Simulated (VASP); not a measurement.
**Rb8Pd4C7 (a cell with a defect): single point with PBE**

Crystal: Rb8Pd4C7 (a cell with a defect).

```xyz
19
Lattice="5.3969 9.3477 0.0000 -5.3969 9.3477 0.0000 0.0000 0.0000 5.3271" Properties=species:S:1:pos:R:3 pbc="T T T"
C     0.0040   -0.0024    2.2679
C    -2.6963    4.6704    2.0058
C    -2.6948    4.6712    3.2814
C     2.7045    4.6705    2.0050
C     2.7030    4.6712    3.2806
C     0.0042    9.3475    2.0065
C     0.0040    9.3458    3.2821
Rb    0.0042    3.1213    1.4954
Rb    0.0041    6.2296    3.8471
Rb   -2.6877    7.7836    1.4952
Rb   -2.7269   10.8844    3.8011
Rb    2.6962    7.7836    1.4946
Rb    2.7350   10.8845    3.8005
Rb    0.0040   12.4612    1.4421
Rb    0.0041   15.6147    3.8008
Pd    0.0045   -0.0021    0.3321
Pd   -2.6943    4.6715   -0.0204
Pd    2.7025    4.6716   -0.0213
Pd    0.0041    9.3452   -0.0198
```

```yaml
Program: VASP 6.6.1
Task: single point
Functional: PBE
Potentials_or_basis: VASP PAW PBE potentials, release 64 (C, Rb_sv, Pd)
Cutoff: 520 eV
k_mesh: 2 × 2 × 3
Occupations: methfessel-paxton, width 0.15 eV
Spin: no spin polarisation
Dipole_correction: no
Further_INCAR_settings: LREAL = Auto; ALGO = Fast; EDIFF = 1e-06; NBANDS = 85
```

```json
{
 "Pressure": "-0.5 GPa",
 "Largest force": "1.196 eV/Å",
 "Band gap on the k mesh": "none (metal or under the smearing width)"
}
```

Forces in eV/Å, atoms in the order of the input:
```
C    0.004 -0.001 -1.196
C    0.005 -0.003 -0.092
C   -0.018 -0.006  0.103
C    0.001 -0.001 -0.093
C    0.012 -0.007  0.104
C    0.004 -0.003 -0.092
C   -0.003  0.019  0.101
Rb   0.000  0.182  0.021
Rb   0.000  0.000 -0.003
Rb   0.157 -0.091  0.021
Rb  -0.017 -0.009 -0.002
Rb  -0.158 -0.091  0.021
Rb   0.017 -0.010 -0.002
Rb   0.000  0.000  0.004
Rb   0.000  0.020 -0.002
Pd  -0.002  0.000  1.133
Pd  -0.010 -0.005 -0.010
Pd   0.009 -0.005 -0.008
Pd   0.000  0.011 -0.008
```

Stress tensor (GPa, compression positive):
```
 0.72  0.00  0.00
 0.00  0.72  0.00
 0.00  0.00 -2.86
```

Levels at points of the mesh, in eV from the Fermi level:
```tsv
k point	band 68	band 69	band 70	band 71	band 72	band 73
(0.00, 0.00, 0.00)	-1.13	-0.62	-0.39	-0.39	0.62	1.76
(0.50, 0.00, 0.00)	-1.18	-0.65	-0.34	-0.27	0.55	1.89
(0.50, 0.50, 0.00)	-1.18	-0.65	-0.34	-0.27	0.55	1.89
(0.00, 0.50, 0.00)	-1.18	-0.65	-0.34	-0.27	0.55	1.89
```

Wall time 16 min on 1 thread of Intel(R) Xeon(R) Platinum 8259CL CPU @ 2.50GHz (Skylake/Cascade Lake), with other jobs on the host, peak memory 0.68 GiB.

Caveat: the k mesh is coarse (spacing up to 0.39 Å⁻¹), so the values aren't converged.
